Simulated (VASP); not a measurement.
# K3Pb (I4/mmm) in VASP: notebook

One crystal, K3Pb, is run at these levels: PBE; tasks: single point.

All numbers are computed with VASP 6.6.1; they aren't measurements. Logs are shortened: lines on timing, memory, paths and dates and some standing lists are left out, and cuts for length are marked.

## Step 1: The cell of the first run

The structure is tetragonal, space group I4/mmm (No. 139). Conventional cell: a = 5.765 Å, b = 5.765 Å, c = 8.380 Å, α = 90.00°, β = 90.00°, γ = 90.00°. K (site symmetry -4m2) has 8 K at 3.56 to 4.08 Å and 4 Pb at 3.56 Å as nearest neighbours. K (site symmetry 4/mmm) has 8 K at 3.56 Å and 4 Pb at 4.08 Å as nearest neighbours. Pb (site symmetry 4/mmm) has 12 K at 3.56 to 4.08 Å as nearest neighbours.

The cell comes from a database or a generator and needn't be the stable form of this composition.

## Step 2: Single point, PBE (Li replaced by K, lengths x 1.255, strained and moved within the space group)

INCAR

```
PREC     = Accurate       # precision mode
ENCUT    = 520            # plane-wave cutoff, eV
EDIFF    = 1E-6           # SCF threshold, eV
ISMEAR   = 0              # smearing method
SIGMA    = 0.1            # smearing width, eV
LREAL    = False          # projectors in reciprocal space
LASPH    = True           # aspherical terms in the spheres
NELM     = 100            # most SCF steps
ALGO     = Normal         # electronic algorithm
ISIF     = 2              # what is computed and relaxed
LWAVE    = False          # write WAVECAR
LCHARG   = False          # write CHGCAR
GGA      = PE             # functional
NBANDS   = 28             # bands
```

KPOINTS

```
regular mesh
0
Gamma
  4 4 4
```

POSCAR

```
K3Pb
1.0
   -2.8824861166      2.8824861166      4.1900557974
    2.8824861166     -2.8824861166      4.1900557974
    2.8824861166      2.8824861166     -4.1900557974
K Pb
3 1
Direct
    0.7500000000      0.2500000000      0.5000000000
    0.2500000000      0.7500000000      0.5000000000
    0.5000000000      0.5000000000      0.0000000000
    0.0000000000      0.0000000000      0.0000000000
```

Potentials or basis: VASP PAW PBE potentials, release 64 (K_sv, Pb_d).

Run with:

```sh
> cat potpaw_PBE.64/K_sv/POTCAR potpaw_PBE.64/Pb_d/POTCAR > POTCAR
> mpirun -np 1 vasp_std > vasp.out
```

OUTCAR:

```text
PREC = Accurate
   ENCUT = 520
   EDIFF = 1E-6
   ISMEAR = 0
   LREAL = False
   LASPH = True
   NELM = 100
   ISIF = 2
   GGA = PE

 ion  position               nearest neighbor table
   1  0.750  0.250  0.500-   3 3.56   4 3.56   3 3.56   4 3.56   3 3.56   4 3.56   3 3.56   4 3.56

   2  0.250  0.750  0.500-   4 3.56   3 3.56   3 3.56   4 3.56   3 3.56   4 3.56   4 3.56   3 3.56

   3  0.500  0.500  0.000-   2 3.56   1 3.56   1 3.56   2 3.56   1 3.56   2 3.56   2 3.56   1 3.56

   4  0.000  0.000  0.000-   1 3.56   2 3.56   1 3.56   2 3.56   1 3.56   2 3.56   1 3.56   2 3.56

  LATTYP: Found a body centered tetragonal cell.
 ALAT       =     5.7649722332
 C/A-ratio  =     1.4536256648

  Lattice vectors:

 A1 = (  -2.8824861166,   2.8824861166,   4.1900557974)
 A2 = (   2.8824861166,  -2.8824861166,   4.1900557974)
 A3 = (   2.8824861166,   2.8824861166,  -4.1900557974)

Analysis of symmetry for initial positions (statically):
=====================================================================
 Subroutine PRICEL returns:
 Original cell was already a primitive cell.

 Routine SETGRP: Setting up the symmetry group for a
 body centered tetragonal supercell.

 Subroutine GETGRP returns: Found 16 space group operations
 (whereof 16 operations were pure point group operations)
 out of a pool of 16 trial point group operations.

The static configuration has the point symmetry D_4h.

Analysis of symmetry for dynamics (positions and initial velocities):
=====================================================================
 Subroutine PRICEL returns:
 Original cell was already a primitive cell.

 Routine SETGRP: Setting up the symmetry group for a
 body centered tetragonal supercell.

 Subroutine GETGRP returns: Found 16 space group operations
 (whereof 16 operations were pure point group operations)
 out of a pool of 16 trial point group operations.

The dynamic configuration has the point symmetry D_4h.

 Subroutine INISYM returns: Found 16 space group operations
 (whereof 16 operations are pure point group operations),
 and found     1 'primitive' translations

----------------------------------------------------------------------------------------

                                     Primitive cell

[... 79 lines left out ...]
   LASPH  =      T    aspherical Exc in radial PAW
   ENCUT  =  520.0 eV  38.22 Ry    6.18 a.u.  10.87 10.87 10.87*2*pi/ulx,y,z
   NELM   =    100;   NELMIN=  2; NELMDL= -5     # of ELM steps
   EDIFF  = 0.1E-05   stopping-criterion for ELM
   LREAL  =      F    real-space projection
   EDIFFG = 0.1E-04   stopping-criterion for IOM
   NSW    =      0    number of steps for IOM
   IBRION =     -1    ionic relax: 0-MD 1-quasi-New 2-CG
   NFREE  =      0    steps in history (QN), initial steepest desc. (CG)
   ISIF   =      2    stress and relaxation
   ISYM   =      2    0-nonsym 1-usesym 2-fastsym
   POTIM  = 0.5000    time-step for ionic-motion
   TEBEG  =    0.0;   TEEND  =   0.0 temperature during run
   PSTRESS=    0.0 pullay stress
   NELECT =      41.0000    total number of electrons
   NUPDOWN=      -1.0000    fix difference up-down
   EMIN   =  10.00;   EMAX   =-10.00  energy-range for DOS
   EFERMI =   0.00;   METHOD = LEGACY
   ISMEAR =     0;   SIGMA  =   0.10  broadening in eV -4-tet -1-fermi 0-gaus
   EFERMI_NEDOS =   21; number of points for ismear=-14 and -15
   IALGO  =     38    algorithm
   IMIX   =      4    mixing-type and parameters
     AMIX     =   0.40;   BMIX     =  1.00
     AMIX_MAG =   1.60;   BMIX_MAG =  1.00
  volume/ion in A,a.u.               =      34.81       234.94
  Fermi-wavevector in a.u.,A,eV,Ry     =   1.089092  2.058086 16.138171  1.186122
  Thomas-Fermi vector in A             =   2.225288
   LORBIT       =      0    0 simple, 1 ext, 2 COOP (PROOUT), +10 PAW based schemes
   GGA     = PE    functional components
   LHFCALC =     F    Hartree Fock is set to
   AEXX    =    0.0000 exact exchange contribution
   IVDW    =     0    specifies the selected vdW correction
   LEPSILON=     F    determine dielectric tensor
   LRPA    =     F    only Hartree local field effects (RPA)
 non-spin polarized calculation
 Gauss-broadening in eV      SIGMA  =   0.10
  energy-cutoff  :      520.00
  volume of cell :      139.26
 maximum number of plane-waves:      3773
 NGX is ok and might be reduce to    48
   NGX = 21   NGY = 21   NGZ = 21

 number of electron      41.0000006 magnetization

 Free energy of the ion-electron system (eV)
  ---------------------------------------------------
  ext. energy  EPLUGINS =         0.00000000
  ---------------------------------------------------
  free energy    TOTEN  =        -6.39529254 eV

  energy without entropy =       -6.34164177  energy(sigma->0) =       -6.36846715

 E-fermi :   2.3512     XC(G=0):  -8.1693

 val. band max:        2.3508654070   @ k =   0.5000   0.5000   0.0000
 cond. band min:       2.3599269941   @ k =  -0.2500   0.5000   0.2500
 fundamental gap:      0.0090615871
 Fermi energy:         2.3511548863

 k-point     1 :       0.0000    0.0000    0.0000
  band No.  band energies     occupation
      1     -29.4365      2.00000
      2     -28.6556      2.00000
      3     -28.6345      2.00000
      4     -13.5589      2.00000
      5     -13.5490      2.00000
      6     -13.5490      2.00000
[... 392 lines left out ...]
     27       6.5389      0.00000
     28       6.8006      0.00000

------------------------ aborting loop because EDIFF is reached ----------------------------------------

  FORCE on cell =-STRESS in cart. coord.  units (eV):
  Direction    XX          YY          ZZ          XY          YZ          ZX
  --------------------------------------------------------------------------------------
  -------------------------------------------------------------------------------------
  Total        3.4134777      3.4134777      3.5728799      0.0000000     -0.0000000      0.0000000
  in kB       39.2729398     39.2729398     41.1069023      0.0000000     -0.0000000      0.0000000
  external PRESSURE =      39.8842606 kB  Pullay stress =       0.0000000 kB

 VOLUME and BASIS-vectors are now :
 -----------------------------------------------------------------------------
  energy-cutoff  :      520.00
  volume of cell :      139.26
      direct lattice vectors                 reciprocal lattice vectors
    -2.882486117  2.882486117  4.190055797     0.000000000  0.173461373  0.119330153
     2.882486117 -2.882486117  4.190055797     0.173461373  0.000000000  0.119330153
     2.882486117  2.882486117 -4.190055797     0.173461373  0.173461373  0.000000000

 POSITION                                       TOTAL-FORCE (eV/Angst)
 -----------------------------------------------------------------------------------
     -0.00000      2.88249      2.09503         0.000000     -0.000000     -0.000000
      2.88249     -0.00000      2.09503        -0.000000      0.000000      0.000000
      0.00000      0.00000      4.19006        -0.000000      0.000000     -0.000000
      0.00000      0.00000      0.00000        -0.000000      0.000000     -0.000000
 -----------------------------------------------------------------------------------
    total drift:                                0.000000     -0.000000      0.000000

  FREE ENERGIE OF THE ION-ELECTRON SYSTEM (eV)
  ---------------------------------------------------
  free  energy   TOTEN  =        -6.3952925393 eV

  energy  without entropy=       -6.3416417679  energy(sigma->0) =       -6.36846715
```

Wall time 71 s (1 thread of Intel Xeon Platinum 8488C (Sapphire Rapids), shared host); peak memory 0.33 GiB.

Results:

```
Free energy            : -6.3953 eV
Pressure               : 4.0 GPa
Band gap on the k mesh : none (metal or under the smearing width)
```

Stress tensor (GPa, compression positive):
```
3.93 0.00 0.00
0.00 3.93 0.00
0.00 0.00 4.11
```

Caveat: the k mesh is coarse (spacing up to 0.39 Å⁻¹), so the values aren't converged. The run has no spin-orbit coupling, so splittings on Pb are missing.

## Step 3: Single point, PBE (Li replaced by K, lengths x 1.255, strained and moved within the space group)

INCAR

```
PREC = Accurate
ENCUT = 520
EDIFF = 1E-7
ISMEAR = 0
SIGMA = 0.1
LREAL = F
LASPH = T
NELM = 100
ALGO = Normal
ISIF = 2
LWAVE = F
LCHARG = F
GGA = PE
NBANDS = 28
```

KPOINTS

```
regular mesh
0
Gamma
  10 10 10
```

POSCAR is that of step 2.

Potentials or basis: VASP PAW PBE potentials, release 64 (K_sv, Pb_d).

Run with:

```sh
> cat potpaw_PBE.64/K_sv/POTCAR potpaw_PBE.64/Pb_d/POTCAR > POTCAR
> mpirun -np 1 vasp_std > vasp.out
```

Run time: 7 min. Hardware: 1 thread of Intel Xeon Platinum 8488C (Sapphire Rapids), shared host; peak memory 0.54 GiB.

Results (log left out):

```yaml
Free_energy: -6.3815 eV
Pressure: 4.1 GPa
Band_gap_on_the_k_mesh: none (metal or under the smearing width)
```

Levels at points of the mesh, in eV from the Fermi level:
```
           k point  band 18  band 19  band 20  band 21  band 22  band 23  band 24  band 25
(0.00, 0.00, 0.00)    -7.70     0.08     0.10     0.10     0.60     2.29     2.43     3.37
(0.50, 0.00, 0.00)    -7.43    -1.53    -0.08    -0.04     2.33     3.11     3.24     3.25
(0.50, 0.50, 0.00)    -7.38    -1.30     0.04     0.07     1.20     1.69     3.88     4.30
(0.50, 0.50, 0.50)    -7.39    -1.36     0.12     0.12     1.16     1.71     3.87     4.21
```

The run has no spin-orbit coupling, so splittings on Pb are missing.
